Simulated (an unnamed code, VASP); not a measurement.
# Cross-check of SnC2 between VASP and the unnamed code

One calculation is typed for both programs; each brings its own data sets and cutoff. How far apart do they land? The cell is invented: As first built, before any earlier steps moved the atoms (in the runner's words): it takes the CaC2 structure with some of its atoms replaced by other elements, volume scaled by an estimate. It may not be a known or stable phase. The cell is taken from a series of VASP runs on this material, whose earlier steps may have relaxed, scaled or displaced it; both programs get it as it stands.

Method: plane waves, with VASP 6.6.1 beside it; band structure at PBE, band structure at LDA and band structure at r2SCAN, in the unnamed code.

## 1. The structure

It takes space group R-3m (No. 166, trigonal). The conventional cell has a = 3.476 Å, b = 3.476 Å, c = 11.752 Å, α = 90.00°, β = 90.00°, γ = 120.00°. Nearest to Sn lie 6 C at 2.39 Å. Nearest to C lie 1 C at 1.33 Å and 3 Sn at 2.39 Å. As first built, before any earlier steps moved the atoms (in the runner's words): sites of the CaC2 structure (space group 166) filled with other elements, volume scaled by an estimate. Farther neighbours are not listed.

As a file:

```xyz
3
Lattice="1.7381 1.0035 3.9172 -1.7381 1.0035 3.9172 0.0000 -2.0070 3.9172" Properties=species:S:1:pos:R:3 pbc="T T T"
Sn    0.0000    0.0000    0.0000
C     0.0000    0.0000    6.5386
C     0.0000    0.0000    5.2130
```

## 2. VASP: band structure, PBE

With cell and atoms fixed, the geometry can't cause a difference; cores, projectors, grids and the points listed under the comparison can.

Lines of VASP's logs that name or quote its potential files are left out.

The input, INCAR:

```
SYSTEM = SnC2
PREC = Accurate
ENCUT = 520
EDIFF = 1E-06
NELM = 100
ISMEAR = 0
SIGMA = 0.02
LREAL = .FALSE.
ALGO = Normal
GGA = PE
LORBIT = 11
LWAVE = .FALSE.
LCHARG = .FALSE.
KPAR = 4
```

The input, POSCAR:

```
SnC2
1.0
    1.7380881437      1.0034856749      3.9172199619
   -1.7380881437      1.0034856749      3.9172199619
    0.0000000000     -2.0069713498      3.9172199619
Sn C
1 2
Direct
    0.0000000000      0.0000000000      0.0000000000
    0.5564020805      0.5564020805      0.5564020805
    0.4435979195      0.4435979195      0.4435979195
```

The input, KPOINTS:

```
Automatic mesh
0
Gamma
5 5 5
0 0 0
```

The input, KPOINTS_OPT:

```
Line mode
16
Line-mode
Reciprocal
  0.00000000   0.00000000   0.00000000 GAMMA
  0.50000000   0.00000000   0.00000000 L

  0.50000000   0.00000000   0.00000000 L
  0.50000000   0.21041638  -0.21041638 B1

  0.78958362   0.50000000   0.21041638 B
  0.50000000   0.50000000   0.50000000 Z

  0.50000000   0.50000000   0.50000000 Z
  0.00000000   0.00000000   0.00000000 GAMMA

  0.00000000   0.00000000   0.00000000 GAMMA
  0.35520819   0.00000000  -0.35520819 X

  0.64479181   0.35520819   0.00000000 Q
  0.50000000   0.50000000   0.00000000 F

  0.50000000   0.50000000   0.00000000 F
  0.64479181   0.64479181   0.21041638 P1

  0.64479181   0.64479181   0.21041638 P1
  0.50000000   0.50000000   0.50000000 Z

  0.50000000   0.00000000   0.00000000 L
  0.78958362   0.35520819   0.35520819 P
```

The projector-augmented-wave data sets are Sn_d and C (PBE family, release 64).

The run is started by

```
mpirun -np 4 vasp_std
```

Numbers of over 12 decimals in the logs are rounded to 6 here.

The program printed:

```text
[banner, memory and clock lines left out]
running    4 mpi-ranks, on    1 nodes
 distrk:  each k-point on    1 cores,    4 groups
 distr:  one band on    1 cores,    1 groups

 POSCAR found type information on POSCAR SnC
 POSCAR found :  2 types and       3 ions
 LDA part: xc-table for (Slater+PW92), standard interpolation
 POSCAR, INCAR and KPOINTS ok, starting setup
 FFT: planning ... GRIDC
 FFT: planning ... GRID_SOFT
 FFT: planning ... GRID
 WAVECAR not read
 entering main loop
       N       E                     dE             d eps       ncg     rms          rms(c)
DAV:   1     0.154326211541E+03    0.15433E+03   -0.11624E+04   570   0.204E+03
DAV:   2    -0.754412274156E+01   -0.16187E+03   -0.15966E+03   633   0.440E+02
DAV:   3    -0.212936885242E+02   -0.13750E+02   -0.13663E+02   738   0.112E+02
DAV:   4    -0.216424839205E+02   -0.34880E+00   -0.34861E+00   647   0.195E+01
DAV:   5    -0.216536091964E+02   -0.11125E-01   -0.11124E-01   868   0.336E+00    0.768E+00
DAV:   6    -0.193739296975E+02    0.22797E+01   -0.68658E+00   780   0.261E+01    0.349E+00
DAV:   7    -0.193251996932E+02    0.48730E-01   -0.82630E-01   759   0.579E+00    0.168E+00
DAV:   8    -0.193204233100E+02    0.47764E-02   -0.58240E-02   703   0.292E+00    0.354E-01
DAV:   9    -0.193204713741E+02   -0.48064E-04   -0.73042E-03   770   0.913E-01    0.903E-02
DAV:  10    -0.193206159223E+02   -0.14455E-03   -0.91359E-04   710   0.338E-01    0.442E-02
DAV:  11    -0.193206530020E+02   -0.37080E-04   -0.94167E-05   783   0.100E-01    0.173E-02
DAV:  12    -0.193206592656E+02   -0.62636E-05   -0.15551E-05   647   0.587E-02    0.369E-03
DAV:  13    -0.193206591923E+02    0.73302E-07   -0.64329E-07   551   0.918E-03
   1 F= -.19320659E+02 E0= -.19320450E+02  d E =-.417959E-03
 Start KPOINTS_OPT (optional k-point list driver)
k-point batch [1-19\144]
       N       E                     dE             ncg
DAV:   1     0.832628635029E+03   -0.72295E+04      584
DAV:   2    -0.209170289300E+04   -0.29243E+04      619
DAV:   3    -0.235095198784E+04   -0.25925E+03      689
DAV:   4    -0.235831318126E+04   -0.73612E+01      689
DAV:   5    -0.235851974762E+04   -0.20657E+00      818
DAV:   6    -0.235852484468E+04   -0.50971E-02      765
DAV:   7    -0.235852500072E+04   -0.15604E-03      856
DAV:   8    -0.235852500164E+04   -0.91889E-06      624
[...]
k-point batch [134-144\144]
       N       E                     dE             ncg
DAV:   1     0.576718586592E+04   -0.87705E+04      330
DAV:   2     0.411937424218E+04   -0.16478E+04      407
DAV:   3     0.400819118595E+04   -0.11118E+03      400
DAV:   4     0.400527519385E+04   -0.29160E+01      414
DAV:   5     0.400518931915E+04   -0.85875E-01      424
DAV:   6     0.400518517241E+04   -0.41467E-02      485
DAV:   7     0.400518514952E+04   -0.22890E-04      452
DAV:   8     0.400518514920E+04   -0.31777E-06      333
```

OUTCAR, selected parts (step 2):

```text
ion  position               nearest neighbor table
   1  0.000  0.000  0.000-   2 2.39   2 2.39   3 2.39   3 2.39   2 2.39   3 2.39
   2  0.556  0.556  0.556-   3 1.33   1 2.39   1 2.39   1 2.39
   3  0.444  0.444  0.444-   2 1.33   1 2.39   1 2.39   1 2.39

  LATTYP: Found a trigonal (rhomboedric) cell.
 ALAT       =     4.4014254651
 COS(alpha) =     0.6881204519

 Subroutine GETGRP returns: Found 12 space group operations
 (whereof 12 operations were pure point group operations)

The static configuration has the point symmetry D_3d.

 Found     19 irreducible k-points:

   k-points           NKPTS =     19   k-points in BZ     NKDIM =     19   number of bands    NBANDS=     15

   dimension x,y,z NGX =    36 NGY =   36 NGZ =   36
   dimension x,y,z NGXF=    72 NGYF=   72 NGZF=   72

   ENCUT  =  520.0 eV  38.22 Ry    6.18 a.u.   8.18  8.18  8.18*2*pi/ulx,y,z

   NELECT =      22.0000    total number of electrons

 k-points in reciprocal lattice and weights: Automatic mesh
   0.00000000  0.00000000  0.00000000       0.008
   0.20000000  0.00000000  0.00000000       0.048
   0.40000000 -0.00000000 -0.00000000       0.048
   0.20000000  0.20000000  0.00000000       0.048
   0.40000000  0.20000000 -0.00000000       0.096
  -0.40000000  0.20000000  0.00000000       0.096
  -0.20000000  0.20000000  0.00000000       0.048
   0.40000000  0.40000000 -0.00000000       0.048
  -0.40000000  0.40000000  0.00000000       0.048
[...]
0.40000000  0.40000000  0.40000000       0.016
  -0.40000000  0.40000000  0.40000000       0.048

 average (electrostatic) potential at core
       1 -99.6269       2 -47.4272       3 -47.4272

 E-fermi :   7.0167

 k-point     1 :       0.0000    0.0000    0.0000
  band No.  band energies     occupation
    ...
      6      -8.1542      2.00000
      7      -1.2558      2.00000
      8       0.4530      2.00000
      9       4.7219      2.00000
     10       4.7219      2.00000
     11      10.5365      0.00000
     12      10.5365      0.00000
     13      10.8124      0.00000
     14      12.7194      0.00000
     15      14.2922      0.00000

 k-point     2 :       0.2000    0.0000    0.0000
  band No.  band energies     occupation
    ...
      6      -7.7674      2.00000
      7      -1.4056      2.00000
      8       1.0780      2.00000
      9       3.6166      2.00000
     10       4.6857      2.00000
     11       8.3301      0.00000
     12       8.9806      0.00000
     13      10.3130      0.00000
     14      13.0529      0.00000
     15      15.5129      0.00000

 k-point     3 :       0.4000   -0.0000   -0.0000
  band No.  band energies     occupation
    ...
      7      -1.5194      2.00000
      8       1.6822      2.00000
      9       2.1603      2.00000
     10       4.7197      2.00000
     11       6.7701      2.00000
     12       7.3614      0.00000
     13       8.9360      0.00000
     14      12.3116      0.00000
     15      15.2581      0.00000

  Total       -0.1111690     -0.1111690      0.3896433      0.0000000      0.0000000      0.0000000
  in kB       -4.3449220     -4.3449221     15.2287972      0.0000000      0.0000000      0.0000000
  external PRESSURE =       2.1796510 kB  Pullay stress =       0.0000000 kB

  energy-cutoff  :      520.00
  volume of cell :       40.99
      direct lattice vectors                 reciprocal lattice vectors
     1.738088144  1.003485675  3.917219962     0.287672407  0.166087739  0.085094362
    -1.738088144  1.003485675  3.917219962    -0.287672407  0.166087739  0.085094362
     0.000000000 -2.006971350  3.917219962     0.000000000 -0.332175478  0.085094362

 POSITION                                       TOTAL-FORCE (eV/Angst)
 -----------------------------------------------------------------------------------
      0.00000      0.00000      0.00000         0.000000      0.000000     -0.000000
      0.00000      0.00000      6.53865         0.000000      0.000000     -0.153172
      0.00000      0.00000      5.21301         0.000000      0.000000      0.153172
 -----------------------------------------------------------------------------------
    total drift:                               -0.000000     -0.000000     -0.000000

  FREE ENERGIE OF THE ION-ELECTRON SYSTEM (eV)
  ---------------------------------------------------
  free  energy   TOTEN  =       -19.3206591923 eV

  energy  without entropy=      -19.3202412329  energy(sigma->0) =      -19.32045021

 total charge
# of ion       s       p       d       tot
------------------------------------------
    1        1.156   0.980  10.105  12.241
    2        0.900   1.555   0.000   2.455
    3        0.900   1.555   0.000   2.455
--------------------------------------------------
tot          2.957   4.090  10.105  17.152

[... 3 further parts left out ...]
```

The k-mesh is coarse for a metal. Spin-orbit coupling is off here; with elements this heavy it splits and shifts levels by tenths of an eV or more.

## 3. The unnamed code: band structure, PBE

The unnamed code runs on its default PAW (the set named soft_2) files.

The same cell, functional, mesh and smearing now go to the unnamed code, which takes its cutoff from its data sets.

The input, input.yaml:

```yaml
crystal:
  lattice:
    - [1.7380881437, 1.0034856749, 3.9172199619]
    - [-1.7380881437, 1.0034856749, 3.9172199619]
    - [0.0, -2.0069713498, 3.9172199619]
  atoms:
    - { symbol: Sn, position: [0.0, 0.0, 0.0] }
    - { symbol: C, position: [0.5564020805, 0.5564020805, 0.5564020805] }
    - { symbol: C, position: [0.4435979195, 0.4435979195, 0.4435979195] }
hamiltonian:
  xc: pbe
  pseudopotentials: { kind: paw }
kpoints:
  mp_grid: { grid: [5, 5, 5] }
  band_path:
    path:
      - [0.0, 0.0, 0.0]
      - [0.13333, 0.0, 0.0]
      - [0.3, 0.0, 0.0]
      - [0.46667, 0.0, 0.0]
      - [0.5, 0.04208, -0.04208]
      - [0.5, 0.11222, -0.11222]
      - [0.5, 0.18236, -0.18236]
      - [0.75097, 0.5, 0.24903]
      - [0.65444, 0.5, 0.34556]
      - [0.55792, 0.5, 0.44208]
      - [0.46667, 0.46667, 0.46667]
      - [0.3, 0.3, 0.3]
      - [0.13333, 0.13333, 0.13333]
      - [0.0, 0.0, 0.0]
      - [0.1184, 0.0, -0.1184]
      - [0.21312, 0.0, -0.21312]
      - [0.33153, 0.0, -0.33153]
      - [0.61583, 0.38417, 0.0]
      - [0.56757, 0.43243, 0.0]
      - [0.51931, 0.48069, 0.0]
      - [0.51931, 0.51931, 0.02806]
      - [0.56757, 0.56757, 0.09819]
      - [0.61583, 0.61583, 0.16833]
      - [0.63514, 0.63514, 0.22972]
      - [0.58688, 0.58688, 0.32625]
      - [0.53861, 0.53861, 0.42278]
      - [0.5, 0.0, 0.0]
      - [0.59653, 0.1184, 0.1184]
      - [0.69306, 0.23681, 0.23681]
      - [0.78958, 0.35521, 0.35521]
    npoints: 1
scf:
  occupations: { method: gaussian, width: 0.02 }
  n_extra_bands: 7
output:
  forces: true
  stress: true
  eigenvalues: true
  write_density: true
  write_potential: true
  elf: true
  volumetric_format: npy
```

The run is started by

```
dft run input.yaml --threads 2 --pin off --max-ram 4608MiB --backend cpu --events-out ev --progress --plain --runs-dir out
```

The program printed:

```text
scf.n_extra_bands = 7 over 11 filled bands (N_el = 22.0): the run solves 18 bands
Engine: dft, aarch64-unknown-linux-gnu
Pseudopotentials: kind: paw
Pseudopotential: Sn, paw, valence charge 14, recommended cutoff 420 eV (normal), Sn.paw
Pseudopotential: C, paw, valence charge 4, recommended cutoff 420 eV (normal), C.paw
Functional definition: PBE
  parameter kappa = 0.804
  parameter beta = 0.066725
  exchange = pbe_x(kappa = kappa, mu = beta*pi^2/3)
  correlation = pbe_c(beta = beta)
Crystal: 3 atoms, lattice volume = 40.993 Å³
Basis set: ecut = 420 eV, 793 PW (Γ), exchange–correlation on 60×60×60 points (8 copies of the dense FFT grid, shifted against one another)
Bands: 18, of which v1, the nominal top of the filled ones, is band 11 counted from 1 (10 counted from 0)
Symmetry: 12 space group operations
Space group: R-3m (ITA 166), of the structure as read, at distance tolerance 3.4e-5 Å
k-points: 19 of 125
Non-local potential: Sn, projectors of the file, l = 0: 2, l = 1: 2, l = 2: 2, l = 3: 2
Non-local potential: C, projectors of the file, l = 0: 2, l = 1: 2, l = 2: 1
PAW form: soft (Blöchl's): semilocal exchange-correlation on the pseudo side does not see the compensation charge
PAW one-centre angular grid: Sn, 590 points (default); XC on 64 Gauss nodes
PAW one-centre angular grid: C, 110 points (default); XC on 64 Gauss nodes
Initial density: superposition of atomic densities (neutral atoms: chi_scale 0, normalization atom), corrected by the library's trained network
Initial wavefunctions: pseudopotential atomic-orbital guess
Functional: x = pbe(κ = 0.804, μ = 0.219515), c = pbe(β = 0.066725)
SCF iter   1: F=—  HF=-6523.127226 eV  |F-HF|=—  |Δ(HF+E_count)|=         —  Δρ=2.86e-3  dr2=3.58e-3  ethr=1.77e-3  ⟨swp⟩=6.0  Hψ=1871  notcnv=0
preconditioner: auto → none  [insulator: Δε(μ)=0.375 eV  Ē_g=20.051 eV  σ=0.020 eV  W_gap=0.92  n_scr=14 (ndim 8)  ℏωp=27.2 eV  f_vac=0.001  D(μ)=2.09/eV (n_scr^D=20)  ε∞_Penn≈2.8]
SCF iter   2: F=—  HF=-6523.127563 eV  |F-HF|=—  |Δ(HF+E_count)|=   3.37e-4  Δρ=1.48e-3  dr2=6.85e-4  ethr=1.63e-5  ⟨swp⟩=2.9  Hψ=777  notcnv=0  defer=37
SCF iter   3: F=—  HF=-6523.128025 eV  |F-HF|=—  |Δ(HF+E_count)|=   4.62e-4  Δρ=3.21e-4  dr2=3.38e-5  ethr=3.11e-6  ⟨swp⟩=2.4  Hψ=587  notcnv=0  defer=37
SCF iter   4: F=—  HF=-6523.128008 eV  |F-HF|=—  |Δ(HF+E_count)|=   1.67e-5  Δρ=7.76e-5  dr2=1.13e-6  ethr=1.54e-7  ⟨swp⟩=2.0  Hψ=490  notcnv=0  defer=37
iter 5 did not close the SCF: its close was put off for the readings that it lacked (scf_convergence_deferred on its scf_iter line)
SCF iter   5: F=-6523.128011 eV  HF=-6523.128011 eV  |F-HF|=4.02e-10  |Δ(HF+E_count)|=   3.12e-6  Δρ=1.61e-5  dr2=7.10e-8  ethr=5.15e-9  ⟨swp⟩=2.0  Hψ=511  notcnv=0  defer=37
SCF iter   6: F=-6523.128012 eV  HF=-6523.128012 eV  |F-HF|=3.62e-10  |Δ(HF+E_count)|=   3.87e-8  Δρ=1.54e-6  dr2=8.22e-10  ethr=3.23e-10  ⟨swp⟩=9.8  Hψ=2212  notcnv=0
SCF 1 converged in 6 iterations: F = -6523.128012 eV  dr2 = 8.22e-10
  greatest PAW one-centre occupation: 0.992 electrons in one spin orbital (limit 2), on the Sn atom at site 0 (counted from 0), in its partial waves of l = 2
NSCF: frozen V_eff on 30 k-points
SCF converged after 6 iterations
Free energy (F): -6523.128012 eV
Harris-Foulkes:  -6523.128012 eV  (|F-HF|=3.62e-10)
Internal energy: -6523.127594 eV  (E = F + TS)
E sigma→0 (E₀):  -6523.127803 eV
Entropy (-TS):   -0.000417 eV (-0.139 meV/atom)
Fermi energy:    9.840417 eV
--- Per-component energies (eV) ---
  E_band       = -67.121080
  E_kinetic    = 360.344973
  E_local      = -1028.587287  (includes V_loc(G=0)·N_el)
  E_nonlocal   = 23.520059
  E_hartree    = 580.798106
  E_xc         = -476.479329
  E_vxc        = -212.417523  (∫ρ·V_xc dr)
  E_paw        = -4336.654022  (= ΣΔE_a)
  E_vpaw       = -371.576955  (= ΣTr[D̂ρ^β])
  E_aug_tail   = 0.000013  (compensation charges beyond the density's cutoff)
  E_ewald      = -1646.070107
  E_smearing   = -0.000417  (= −TS)
  E_closure    = 0.000000  (closes the sum)
  Σ components = -6523.128012   (vs F -6523.128012, Δ=0.00e0)
--- Forces (eV/Å), atoms counted from 1 ---
  atom   1  Sn    -0.00000000     0.00000000     0.00000000
  atom   2  C      0.00000000     0.00000000    -0.24922317
  atom   3  C     -0.00000000    -0.00000000     0.24922317
  max |Σ_I F_I| component: 3.70e-17 eV/Å
--- Stress (GPa, compression-positive) ---
       -0.389614      -0.000000      -0.000000
       -0.000000      -0.389614       0.000000
       -0.000000       0.000000       0.931494
  P = ⅓ Tr σ = 0.0508 GPa (0.508 kbar)
--- Band table (eV; the first three rows and the last of 19) ---
  k-point 0: bands = [... 7 lower, 3.2702, 7.5516, 7.5516, 13.3623, 13.3623, 13.6247, 15.5425, 17.1173, ... 3 higher]
  k-point 1: bands = [... 7 lower, 3.8941, 6.4403, 7.5153, 11.1559, 11.8060, 13.1331, 15.8753, 18.3348, ... 3 higher]
  k-point 2: bands = [... 7 lower, 4.4940, 4.9798, 7.5493, 9.5946, 10.1862, 11.7638, 15.1351, 18.0767, ... 3 higher]
  k-point 18: bands = [... 7 lower, 5.7655, 7.1487, 7.3584, 9.7925, 12.2854, 14.2389, 15.6182, 15.9179, ... 3 higher]
```

The job ended after 1.3 s (2 threads of Arm Neoverse V2, shared host; peak memory 0.29 GiB; 1.9 s of CPU time).

## 4. Differences

Known differences besides the potentials themselves: the cutoff is 420 eV in the unnamed code and 520 eV in VASP; VASP leaves aspherical gradient terms in its spheres out (LASPH is not set), the unnamed code keeps them. Total energies have different zeros and are not compared.

Both answers:

```
                                        quantity  unnamed  VASP  difference
                                  pressure (GPa)    0.05  0.22       -0.17
pressure without the unnamed code's Pulay correction (GPa)   -0.25  0.22       -0.47
```

Forces (eV/Å; atoms numbered as in POSCAR):

```
atom       unnamed x, y, z          VASP x, y, z
 Sn1   0.000, 0.000, 0.000   0.000, 0.000, 0.000
  C2  0.000, 0.000, -0.249  0.000, 0.000, -0.153
  C3   0.000, 0.000, 0.249   0.000, 0.000, 0.153
```

The forces differ by 45 meV/Å r.m.s., which is 62.7 % of the r.m.s. force of 0.07 eV/Å (both taken over all components). Levels from 3 eV below to 2 eV above the Fermi level differ by 7 meV r.m.s. and 17 meV at most; each VASP level is matched to the nearest of the unnamed code, which flatters the figure a little. The unnamed code's pressure holds a Pulay correction of 0.30 GPa; VASP's holds none.

## 5. Further runs

Further runs change the set-up of one program: the unnamed code's method, potentials or start, or VASP's data sets, cutoff or form of LDA. The table gives the unnamed code less VASP for each quantity, since a change that brings one quantity closer may part another.

```
                                        run  r.m.s. force difference (meV/Å)  pressure (GPa)  pressure without the unnamed code's Pulay correction (GPa)
                                   as above                               45           -0.17                                             -0.47
   unnamed's larger PAW set (cutoff 800 eV)                               47           -0.19                                             -0.25
norm-conserving potentials (cutoff 1116 eV)                               58           -0.18
```

Wall times of the further runs, in the table's order: the unnamed code 2.3 s and the unnamed code 2.8 s, on 2 threads of Arm Neoverse V2, shared host.

[end of part 1 of 2]

[Lines on the potential files, build, host, timing and source positions are cut from VASP's logs without a mark.]

[Logs are printed without paths, hosts, clocks, repeated set-up lines and the standing remarks that a program may print on its own settings, such as how far it seeks lower states.]

[Hosts, paths, dates, database ids (printed as entryN), source tags and the programs' standing remarks are cut or masked in the printed files.]
